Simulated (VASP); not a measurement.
# CSO (R3m) in VASP: vibrations by perturbation theory with PBEsol

Aim: the vibrations by perturbation theory of CSO with PBEsol.

Program: VASP 6.6.1. These are calculated values, not measurements. Logs are shortened: lines on timing, memory, paths and dates and some standing lists are left out, and cuts for length are marked.

## 1. The cell of the first run

The structure is trigonal, space group R3m (No. 160). The conventional cell has a = 5.388 Å, b = 5.388 Å, c = 5.509 Å, α = 90.00°, β = 90.00°, γ = 120.00°. Within 1.6 Å of C (site symmetry 3m) lie 1 O at 1.17 Å and 1 S at 1.56 Å. S (site symmetry 3m) has 1 C at 1.56 Å within 2.1 Å. Within 1.6 Å of O (site symmetry 3m) lie 1 C at 1.17 Å.

## 2. Vibrations by perturbation theory, PBEsol

File INCAR:

```
PREC = Accurate ; ENCUT = 600
EDIFF = 1E-8 ; ISMEAR = 0
SIGMA = 0.01 ; LREAL = F
LASPH = T ; NELM = 120
ALGO = Normal ; ISIF = 2
LWAVE = F ; LCHARG = F
GGA = PS ; IBRION = 8
NSW = 1 ; LEPSILON = T
GGA_COMPAT = F
```

File KPOINTS:

```
Automatic mesh
0
Gamma
  6 6 6
```

File POSCAR:

```
CSO
1.0
    2.6940258670      1.5553965595      1.8364536807
   -2.6940258670      1.5553965595      1.8364536807
    0.0000000000     -3.1107931190      1.8364536807
C S O
1 1 1
Direct
    0.8002323483      0.8002323483      0.8002323483
    0.5179323222      0.5179323222      0.5179323222
    1.0120353295      1.0120353295      1.0120353295
```

Potentials or basis: VASP PAW PBE potentials, release 64 (C, S, O).

Started as:

```sh
$ cat potpaw_PBE.64/C/POTCAR potpaw_PBE.64/S/POTCAR potpaw_PBE.64/O/POTCAR > POTCAR
$ mpirun -np 1 vasp_std > vasp.out
```

OUTCAR:

```text
PREC = Accurate
   ENCUT = 600
   EDIFF = 1E-8
   ISMEAR = 0
   LREAL = F
   LASPH = T
   NELM = 120
   ISIF = 2
   GGA = PS
   IBRION = 8
   NSW = 1
   LEPSILON = T

 ion  position               nearest neighbor table
   1  0.800  0.800  0.800-   3 1.17   2 1.56
   2  0.518  0.518  0.518-   1 1.56
   3  0.012  0.012  0.012-   1 1.17

  LATTYP: Found a trigonal (rhomboedric) cell.
 ALAT       =     3.6124224491
 COS(alpha) =    -0.1123371788

  Lattice vectors:

 A1 = (   2.6940258670,   1.5553965595,   1.8364536807)
 A2 = (  -2.6940258670,   1.5553965595,   1.8364536807)
 A3 = (   0.0000000000,  -3.1107931190,   1.8364536807)

Analysis of symmetry for initial positions (statically):
=====================================================================
 Subroutine PRICEL returns:
 Original cell was already a primitive cell.

 Routine SETGRP: Setting up the symmetry group for a
 trigonal (rhombohedral) supercell.

 Subroutine GETGRP returns: Found  6 space group operations
 (whereof  6 operations were pure point group operations)
 out of a pool of 12 trial point group operations.

The static configuration has the point symmetry C_3v.

Analysis of symmetry for dynamics (positions and initial velocities):
=====================================================================
 Subroutine PRICEL returns:
 Original cell was already a primitive cell.

 Routine SETGRP: Setting up the symmetry group for a
 trigonal (rhombohedral) supercell.

 Subroutine GETGRP returns: Found  6 space group operations
 (whereof  6 operations were pure point group operations)
 out of a pool of 12 trial point group operations.

The dynamic configuration has the point symmetry C_3v.

 Subroutine INISYM returns: Found  6 space group operations
 (whereof  6 operations are pure point group operations),
 and found     1 'primitive' translations

----------------------------------------------------------------------------------------

                                     Primitive cell

  volume of cell :      46.1715

  direct lattice vectors                    reciprocal lattice vectors
     2.694025867  1.555396560  1.836453681     0.185595842  0.107153810  0.181509252
    -2.694025867  1.555396560  1.836453681    -0.185595842  0.107153810  0.181509252
     0.000000000 -3.110793119  1.836453681     0.000000000 -0.214307619  0.181509252

  length of vectors
     3.612422449  3.612422449  3.612422449     0.280844021  0.280844021  0.280844021

  position of ions in fractional coordinates (direct lattice)
     0.800232348  0.800232348  0.800232348
     0.517932322  0.517932322  0.517932322
     0.012035330  0.012035330  0.012035330

  ion indices of the primitive-cell ions
   primitive index   ion index
                 1           1
                 2           2
                 3           3

----------------------------------------------------------------------------------------

 KPOINTS: Automatic mesh

Automatic generation of k-mesh.
 Grid dimensions read from file:
 generate k-points for:    6    6    6

[... 525 lines left out ...]

--------------------------------------- Ionic step        3  -------------------------------------------

------------------------ aborting loop because EDIFF is reached ----------------------------------------

 PIEZOELECTRIC TENSOR FIELD DIRECTION 3  (e Angst)
 -----------------------------------------------------------------------------
    -0.34710  0.00000 -0.00000           ( -0.32269  0.00000 -0.00000)
    -0.00000 -0.34710  0.00000           (  0.00000 -0.32269  0.00000)
     0.00000  0.00000 -0.77882           ( -0.00000  0.00000 -0.34662)

 PIEZOELECTRIC TENSOR FIELD DIRECTION 3  (C/m^2)
 -----------------------------------------------------------------------------
    -0.12045  0.00000 -0.00000
    -0.00000 -0.12045  0.00000
     0.00000  0.00000 -0.27026

[... ionic steps 4 to 9 ...]

--------------------------------------- Ionic step       10  -------------------------------------------

------------------------ aborting loop because EDIFF is reached ----------------------------------------

[... ionic steps 11 to 11 ...]

--------------------------------------- Ionic step       12  -------------------------------------------

 Free energy of the ion-electron system (eV)
  ---------------------------------------------------
  ---------------------------------------------------
  free energy    TOTEN  =        -0.36322598 eV

  energy without entropy =       -0.36322598

------------------------ aborting loop because EDIFF is reached ----------------------------------------

 INTERNAL STRAIN TENSOR  FOR ION    3  DIRECTION 3   (eV/Angst):
 -----------------------------------------------------------------------------
    -0.47577 -0.00000  0.00000
    -0.00000 -0.47577  0.00000
    -0.00000  0.00000*********

 MACROSCOPIC STATIC DIELECTRIC TENSOR (including local field effects in DFT)
 ------------------------------------------------------
           2.859719     0.000000     0.000000
           0.000000     2.859719     0.000000
           0.000000     0.000000     4.816981
 ------------------------------------------------------

 PIEZOELECTRIC TENSOR (including local field effects)  for field in x, y, z        (e  Angst)
          XX          YY          ZZ          XY          YZ          ZX
  --------------------------------------------------------------------------------
  x     0.00000     0.00000     0.00000     0.06852     0.00000    -0.01452
  y     0.06852    -0.06852    -0.00000     0.00000    -0.01452     0.00000
  z    -0.34710    -0.34710    -0.77882     0.00000     0.00000     0.00000

 PIEZOELECTRIC TENSOR (including local field effects)  for field in x, y, z        (C/m^2)
          XX          YY          ZZ          XY          YZ          ZX
  --------------------------------------------------------------------------------
  x     0.00000     0.00000     0.00000     0.02378     0.00000    -0.00504
  y     0.02378    -0.02378    -0.00000     0.00000    -0.00504     0.00000
  z    -0.12045    -0.12045    -0.27026     0.00000     0.00000     0.00000

 BORN EFFECTIVE CHARGES (including local field effects) (in |e|, cummulative output)
 ---------------------------------------------------------------------------------
 ion    1
    1     0.30693     0.00000     0.00000
    2     0.00000     0.30693     0.00000
    3     0.00000     0.00000     3.91301
 ion    2
    1     0.09821     0.00000     0.00000
    2     0.00000     0.09821     0.00000
    3     0.00000     0.00000    -1.00124
 ion    3
    1    -0.40514     0.00000     0.00000
    2     0.00000    -0.40514     0.00000
    3     0.00000     0.00000    -2.91177

 INTERNAL STRAIN TENSOR FOR ION    3 for displacements in x,y,z  (eV/Angst):
          X           Y           Z          XY          YZ          ZX
  --------------------------------------------------------------------------------
  x     0.00000    -0.00000     0.00000     0.86571    -0.00000     0.35994
  y     0.86571    -0.86571     0.00000     0.00000     0.50712     0.00000
  z    -0.47577    -0.47577  -122.41134     0.00000     0.00000     0.00000

 SECOND DERIVATIVES (NOT SYMMETRIZED)
 ------------------------------------
               1X          1Y          1Z          2X          2Y          2Z          3X          3Y          3Z
  1X    -7.338904    0.000000    0.000000    3.917172   -0.000000    0.000000    3.421732    0.000000    0.000000
  1Y     0.000000   -7.338904    0.000000    0.000000    3.917172    0.000000    0.000000    3.421732    0.000000
  1Z     0.000000    0.000000 -130.173780    0.000000    0.000000   39.454273    0.000000    0.000000   90.719507
  2X     3.918999    0.000000    0.000000   -3.132251    0.000000    0.000000   -0.786749    0.000000    0.000000
  2Y     0.000000    3.918999    0.000000    0.000000   -3.132251   -0.000000    0.000000   -0.786749    0.000000
  2Z     0.000000    0.000000   39.469601    0.000000    0.000000  -46.780811    0.000000    0.000000    7.311210
  3X     3.423118   -0.000000    0.000000   -0.788764    0.000000    0.000000   -2.634354    0.000000   -0.000000
  3Y     0.000000    3.423118    0.000000    0.000000   -0.788764    0.000000    0.000000   -2.634354    0.000000
  3Z     0.000000    0.000000   90.703929    0.000000    0.000000    7.312230    0.000000    0.000000  -98.016159

 Eigenvectors and eigenvalues of the dynamical matrix
 ----------------------------------------------------

   1 f  =   61.724820 THz   387.828484 2PiTHz 2058.918385 cm-1   255.273230 meV
             X         Y         Z           dx          dy          dz
      0.000000  0.000000  4.408769    -0.000000   -0.000000    0.819718
      0.000000  0.000000  2.853476    -0.000000    0.000000   -0.103782
      0.000000  0.000000  0.066307     0.000000    0.000000   -0.563286
[... 43 lines left out ...]
   9 f/i=    0.002459 THz     0.015449 2PiTHz    0.082017 cm-1     0.010169 meV
             X         Y         Z           dx          dy          dz
      0.000000  0.000000  4.408769    -0.000000   -0.000000   -0.447158
      0.000000  0.000000  2.853476    -0.000000   -0.000000   -0.730520
      0.000000  0.000000  0.066307    -0.000000   -0.000000   -0.516130

--------------------------------------------------------------------------------------------------------

 MACROSCOPIC STATIC DIELECTRIC TENSOR IONIC CONTRIBUTION
 ------------------------------------------------------
           0.309248    -0.000000     0.000000
          -0.000000     0.309248    -0.000000
           0.000000    -0.000000     0.464845
 ------------------------------------------------------

 ELASTIC MODULI CONTR FROM IONIC RELAXATION (kBar)
 Direction    XX          YY          ZZ          XY          YZ          ZX
 --------------------------------------------------------------------------------
 XX         -35.0082     33.1716     29.8272      0.0000     -0.3921      0.0000
 YY          33.1716    -35.0082     29.8272     -0.0000      0.3921     -0.0000
 ZZ          29.8272     29.8272  -8709.9165      0.0000     -0.0000      0.0000
 XY           0.0000     -0.0000      0.0000    -34.0899     -0.0000      2.3668
 YZ          -0.3921      0.3921     -0.0000     -0.0000     -4.6433     -0.0000
 ZX           0.0000     -0.0000      0.0000      2.3668     -0.0000     -3.9717
 --------------------------------------------------------------------------------

 PIEZOELECTRIC TENSOR IONIC CONTR  for field in x, y, z        (C/m^2)
          XX          YY          ZZ          XY          YZ          ZX
  --------------------------------------------------------------------------------
  x     0.00000    -0.00000     0.00000    -0.08318    -0.00000    -0.01065
  y    -0.08318     0.08318    -0.00000     0.00000    -0.01909    -0.00000
  z     0.01503     0.01503     0.64373    -0.00000     0.00000    -0.00000
```

Run time: 17 min. Hardware: 1 thread of Intel Xeon 8259CL, shared host; peak memory 0.37 GiB.

What came out:

```yaml
Electronic_dielectric_tensor_diagonal: 2.86, 2.86, 4.82
Born_charges_mean_of_the_diagonal: C +1.51; S -0.27; O -1.24 e
Highest_phonon_frequency_at_Γ_LO-TO_splitting_left_out: 2059 cm⁻¹
```

Phonon frequencies in cm⁻¹ (negative: imaginary):
| q point | frequencies |
| --- | --- |
| (0.000, 0.000, 0.000) | 0 0 0 161 161 460 460 878 2059 |

Electronic dielectric tensor:
```
2.86 0.00 0.00
0.00 2.86 0.00
0.00 0.00 4.82
```

Born effective charge tensors (e):
atom 1, C
```
0.31 0.00 0.00
0.00 0.31 0.00
0.00 0.00 3.91
```
atom 2, S
```
 0.10  0.00  0.00
 0.00  0.10  0.00
 0.00  0.00 -1.00
```
atom 3, O
```
-0.41  0.00  0.00
 0.00 -0.41  0.00
 0.00  0.00 -2.91
```

Caveat: the cell stands under pressure or tension, which shifts response properties.
